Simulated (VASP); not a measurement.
# MgNi3C (Pm-3m) in VASP: single point with PBE

Aim: the single point of MgNi3C with PBE.

Program: VASP 6.6.1. These are calculated values, not measurements. Logs are shortened: lines on timing, memory, paths and dates and some standing lists are left out, and cuts for length are marked.

## 1. Starting point

Symmetry: Pm-3m, No. 221, cubic system. Conventional cell: a = 3.809 Å, b = 3.809 Å, c = 3.809 Å, α = 90.00°, β = 90.00°, γ = 90.00°. Around Mg (site symmetry m-3m) lie 12 Ni at 2.69 Å. Ni (site symmetry 4/mmm) is surrounded by 2 C at 1.90 Å. Around C (site symmetry m-3m) lie 6 Ni at 1.90 Å.

## 2. Single point, PBE, collinear spin, typed start

File INCAR:

```
SYSTEM = MgNi3C
ALGO = Normal
EDIFF = 1E-6
ENCUT = 520
GGA = PE
ISIF = 2
ISMEAR = 0
ISPIN = 2
LASPH = .True.
LCHARG = .True.
LELF = .True.
LMAXMIX = 4
LORBIT = 11
LREAL = .False.
LVHAR = .True.
LWAVE = .False.
MAGMOM = 0 0.8 0.8 0.8 0
NBANDS = 30
NELM = 150
PREC = Accurate
SIGMA = 0.05
```

File KPOINTS:

```
k-points
0
Gamma
  10 10 10
  0 0 0
```

File POSCAR:

```
MgNi3C
1.0
    3.8089000000      0.0000000000      0.0000000000
    0.0000000000      3.8089000000      0.0000000000
    0.0000000000      0.0000000000      3.8089000000
Mg Ni C
1 3 1
Direct
    0.0000000000      0.0000000000      0.0000000000
    0.0000000000      0.5000000000      0.5000000000
    0.5000000000      0.0000000000      0.5000000000
    0.5000000000      0.5000000000      0.0000000000
    0.5000000000      0.5000000000      0.5000000000
```

Potentials or basis: VASP PAW PBE potentials, release 64 (Mg, Ni, C).

Started as:

```
$ cat potpaw_PBE.64/Mg/POTCAR potpaw_PBE.64/Ni/POTCAR potpaw_PBE.64/C/POTCAR > POTCAR
$ mpirun -np 1 vasp_std > vasp.out
```

OUTCAR:

```text
SYSTEM = MgNi3C
   EDIFF = 1E-6
   ENCUT = 520
   GGA = PE
   ISIF = 2
   ISMEAR = 0
   ISPIN = 2
   LASPH = .True.
   LORBIT = 11
   LREAL = .False.
   NELM = 150
   PREC = Accurate

 ion  position               nearest neighbor table
   1  0.000  0.000  0.000-   2 2.69   3 2.69   4 2.69   2 2.69   3 2.69   2 2.69   4 2.69   2 2.69
                             3 2.69   4 2.69   3 2.69   4 2.69
   2  0.000  0.500  0.500-   5 1.90   5 1.90   4 2.69   1 2.69   1 2.69   4 2.69   1 2.69   3 2.69
                             1 2.69   3 2.69   4 2.69   3 2.69   4 2.69   3 2.69
   3  0.500  0.000  0.500-   5 1.90   5 1.90   4 2.69   1 2.69   1 2.69   4 2.69   2 2.69   4 2.69
                             2 2.69   4 2.69   1 2.69   2 2.69   1 2.69   2 2.69
   4  0.500  0.500  0.000-   5 1.90   5 1.90   3 2.69   1 2.69   2 2.69   3 2.69   2 2.69   1 2.69
                             3 2.69   3 2.69   1 2.69   2 2.69   2 2.69   1 2.69
   5  0.500  0.500  0.500-   2 1.90   3 1.90   4 1.90   4 1.90   3 1.90   2 1.90

  LATTYP: Found a simple cubic cell.
 ALAT       =     3.8089000000

  Lattice vectors:

 A1 = (   3.8089000000,   0.0000000000,   0.0000000000)
 A2 = (   0.0000000000,   3.8089000000,   0.0000000000)
 A3 = (   0.0000000000,   0.0000000000,   3.8089000000)

Analysis of symmetry for initial positions (statically):
=====================================================================
 Subroutine PRICEL returns:
 Original cell was already a primitive cell.

 Routine SETGRP: Setting up the symmetry group for a
 simple cubic supercell.

 Subroutine GETGRP returns: Found 48 space group operations
 (whereof 48 operations were pure point group operations)
 out of a pool of 48 trial point group operations.

The static configuration has the point symmetry O_h .

Analysis of symmetry for dynamics (positions and initial velocities):
=====================================================================
 Subroutine PRICEL returns:
 Original cell was already a primitive cell.

 Routine SETGRP: Setting up the symmetry group for a
 simple cubic supercell.

 Subroutine GETGRP returns: Found 48 space group operations
 (whereof 48 operations were pure point group operations)
 out of a pool of 48 trial point group operations.

The dynamic configuration has the point symmetry O_h .

Analysis of structural, dynamic, and magnetic symmetry:
=====================================================================
 Subroutine PRICEL returns:
 Original cell was already a primitive cell.

 Routine SETGRP: Setting up the symmetry group for a
 simple cubic supercell.

 Subroutine GETGRP returns: Found 48 space group operations
 (whereof 48 operations were pure point group operations)
 out of a pool of 48 trial point group operations.

The overall configuration has the point symmetry O_h .

 Subroutine INISYM returns: Found 48 space group operations
 (whereof 48 operations are pure point group operations),
 and found     1 'primitive' translations

----------------------------------------------------------------------------------------

                                     Primitive cell

  volume of cell :      55.2585

  direct lattice vectors                    reciprocal lattice vectors
     3.808900000  0.000000000  0.000000000     0.262542991  0.000000000  0.000000000
     0.000000000  3.808900000  0.000000000     0.000000000  0.262542991  0.000000000
     0.000000000  0.000000000  3.808900000     0.000000000  0.000000000  0.262542991

  length of vectors
     3.808900000  3.808900000  3.808900000     0.262542991  0.262542991  0.262542991

  position of ions in fractional coordinates (direct lattice)
     0.000000000  0.000000000  0.000000000
     0.000000000  0.500000000  0.500000000
     0.500000000  0.000000000  0.500000000
     0.500000000  0.500000000  0.000000000
     0.500000000  0.500000000  0.500000000

  ion indices of the primitive-cell ions
   primitive index   ion index
                 1           1
                 2           2
                 3           3
                 4           4
                 5           5

----------------------------------------------------------------------------------------

[... 31 lines left out ...]
  0.500000  0.000000  0.000000      3.000000
[... 16 lines left out ...]
  0.200000  0.100000  0.100000     24.000000
  0.300000  0.100000  0.100000     24.000000
 [... further k-points ...]
   k-points           NKPTS =     56   k-points in BZ     NKDIM =     56   number of bands    NBANDS=     30
   number of dos      NEDOS =    301   number of ions     NIONS =      5
   total plane-waves  NPLWV =  21952
   dimension x,y,z NGX =    28 NGY =   28 NGZ =   28
   dimension x,y,z NGXF=    56 NGYF=   56 NGZF=   56
   ions per type =               1   3   1
   NGX,Y,Z   is equivalent  to a cutoff of  12.22, 12.22, 12.22 a.u.
   NGXF,Y,Z  is equivalent  to a cutoff of  24.44, 24.44, 24.44 a.u.
 SYSTEM =  MgNi3C
   PREC   = accura    normal or accurate (medium, high low for compatibility)
   ISTART =      0    job   : 0-new  1-cont  2-samecut
   ICHARG =      2    charge: 1-file 2-atom 10-const
   ISPIN  =      2    spin polarized calculation?
   LNONCOLLINEAR =      F non collinear calculations
   LSORBIT =      F    spin-orbit coupling
   LASPH  =      T    aspherical Exc in radial PAW
   ENCUT  =  520.0 eV  38.22 Ry    6.18 a.u.   7.08  7.08  7.08*2*pi/ulx,y,z
   NELM   =    150;   NELMIN=  2; NELMDL= -5     # of ELM steps
   EDIFF  = 0.1E-05   stopping-criterion for ELM
   LREAL  =      F    real-space projection
   EDIFFG = 0.1E-04   stopping-criterion for IOM
   NSW    =      0    number of steps for IOM
   IBRION =     -1    ionic relax: 0-MD 1-quasi-New 2-CG
   NFREE  =      0    steps in history (QN), initial steepest desc. (CG)
   ISIF   =      2    stress and relaxation
   ISYM   =      2    0-nonsym 1-usesym 2-fastsym
   POTIM  = 0.5000    time-step for ionic-motion
   TEBEG  =    0.0;   TEEND  =   0.0 temperature during run
   PSTRESS=    0.0 pullay stress
   NELECT =      36.0000    total number of electrons
   NUPDOWN=      -1.0000    fix difference up-down
   EMIN   =  10.00;   EMAX   =-10.00  energy-range for DOS
   EFERMI =   0.00;   METHOD = LEGACY
   ISMEAR =     0;   SIGMA  =   0.05  broadening in eV -4-tet -1-fermi 0-gaus
   EFERMI_NEDOS =   21; number of points for ismear=-14 and -15
   IALGO  =     38    algorithm
   IMIX   =      4    mixing-type and parameters
     AMIX     =   0.40;   BMIX     =  1.00
     AMIX_MAG =   1.60;   BMIX_MAG =  1.00
  volume/ion in A,a.u.               =      11.05        74.58
  Fermi-wavevector in a.u.,A,eV,Ry     =   1.419197  2.681894 27.403778  2.014121
  Thomas-Fermi vector in A             =   2.540243
   LORBIT       =     11    0 simple, 1 ext, 2 COOP (PROOUT), +10 PAW based schemes
   GGA     = PE    functional components
   LHFCALC =     F    Hartree Fock is set to
   AEXX    =    0.0000 exact exchange contribution
   IVDW    =     0    specifies the selected vdW correction
   LEPSILON=     F    determine dielectric tensor
   LRPA    =     F    only Hartree local field effects (RPA)
 spin polarized calculation
 Gauss-broadening in eV      SIGMA  =   0.05
  energy-cutoff  :      520.00
  volume of cell :       55.26
 maximum number of plane-waves:      1504
   NGX = 15   NGY = 15   NGZ = 15

 number of electron      36.0000068 magnetization       0.2953808

 Free energy of the ion-electron system (eV)
  ---------------------------------------------------
  ext. energy  EPLUGINS =         0.00000000
  ---------------------------------------------------
  free energy    TOTEN  =       -27.84084338 eV

  energy without entropy =      -27.83232051  energy(sigma->0) =      -27.83658194

 E-fermi :   7.6885     XC(G=0): -12.0844

 val. band max:        7.6844684432   @ k =   0.2000   0.2000   0.0000
 cond. band min:       7.6937870957   @ k =   0.5000   0.4000   0.4000
 fundamental gap:      0.0093186525
 Fermi energy:         7.6884595328

 spin component 1

 k-point     1 :       0.0000    0.0000    0.0000
  band No.  band energies     occupation
      1      -5.7966      1.00000
      2       1.4682      1.00000
      3       4.3112      1.00000
      4       4.3112      1.00000
      5       4.3112      1.00000
      6       4.3415      1.00000
[... 781 lines left out ...]
     29      19.9723      0.00000
     30      22.9156      0.00000

 [... further k-points ...]

 spin component 2

 k-point     1 :       0.0000    0.0000    0.0000
  band No.  band energies     occupation
      1      -5.7621      1.00000
      2       1.4897      1.00000
      3       4.3423      1.00000
      4       4.3423      1.00000
      5       4.3423      1.00000
      6       4.4395      1.00000
[... 781 lines left out ...]
     29      19.9857      0.00000
     30      22.9363      0.00000

 [... further k-points ...]

------------------------ aborting loop because EDIFF is reached ----------------------------------------

  FORCE on cell =-STRESS in cart. coord.  units (eV):
  Direction    XX          YY          ZZ          XY          YZ          ZX
  --------------------------------------------------------------------------------------
  -------------------------------------------------------------------------------------
  Total        0.5113550      0.5113550      0.5113550     -0.0000000     -0.0000000     -0.0000000
  in kB       14.8263534     14.8263534     14.8263534     -0.0000000     -0.0000000     -0.0000000
  external PRESSURE =      14.8263534 kB  Pullay stress =       0.0000000 kB

 VOLUME and BASIS-vectors are now :
 -----------------------------------------------------------------------------
  energy-cutoff  :      520.00
  volume of cell :       55.26
      direct lattice vectors                 reciprocal lattice vectors
     3.808900000  0.000000000  0.000000000     0.262542991  0.000000000  0.000000000
     0.000000000  3.808900000  0.000000000     0.000000000  0.262542991  0.000000000
     0.000000000  0.000000000  3.808900000     0.000000000  0.000000000  0.262542991

 POSITION                                       TOTAL-FORCE (eV/Angst)
 -----------------------------------------------------------------------------------
      0.00000      0.00000      0.00000         0.000000      0.000000      0.000000
      0.00000      1.90445      1.90445         0.000000      0.000000      0.000000
      1.90445      0.00000      1.90445         0.000000      0.000000      0.000000
      1.90445      1.90445      0.00000         0.000000      0.000000      0.000000
      1.90445      1.90445      1.90445         0.000000      0.000000      0.000000
 -----------------------------------------------------------------------------------
    total drift:                                0.000000      0.000000      0.000000

  FREE ENERGIE OF THE ION-ELECTRON SYSTEM (eV)
  ---------------------------------------------------
  free  energy   TOTEN  =       -27.8408433830 eV

  energy  without entropy=      -27.8323205068  energy(sigma->0) =      -27.83658194

 total charge

# of ion       s       p       d       tot
------------------------------------------
    1        0.192   0.170   0.035   0.398
    2        0.467   0.571   8.449   9.487
    3        0.467   0.571   8.449   9.487
    4        0.467   0.571   8.449   9.487
    5        0.876   1.520   0.000   2.396
--------------------------------------------------
tot          2.468   3.404  25.382  31.255

 magnetization (x)

# of ion       s       p       d       tot
------------------------------------------
    1       -0.001   0.001  -0.000  -0.000
    2        0.003   0.004   0.083   0.090
    3        0.003   0.004   0.083   0.090
    4        0.003   0.004   0.083   0.090
    5        0.001   0.017   0.000   0.019
--------------------------------------------------
tot          0.010   0.029   0.249   0.289
```

It took 2.3 min on 1 thread of Intel Xeon Platinum 8488C (Sapphire Rapids), shared host; peak memory 0.27 GiB.

Results:

* Free energy: -27.8408 eV
* Pressure: 1.5 GPa
* Band gap on the k mesh: none (metal or under the smearing width)
* Net moment: 0.30 μB per cell
* Site moments: Mg -0.00; Ni +0.09; C +0.02 μB
* Valence electrons inside the program's atomic spheres: Mg 0.40; Ni 9.49; C 2.40
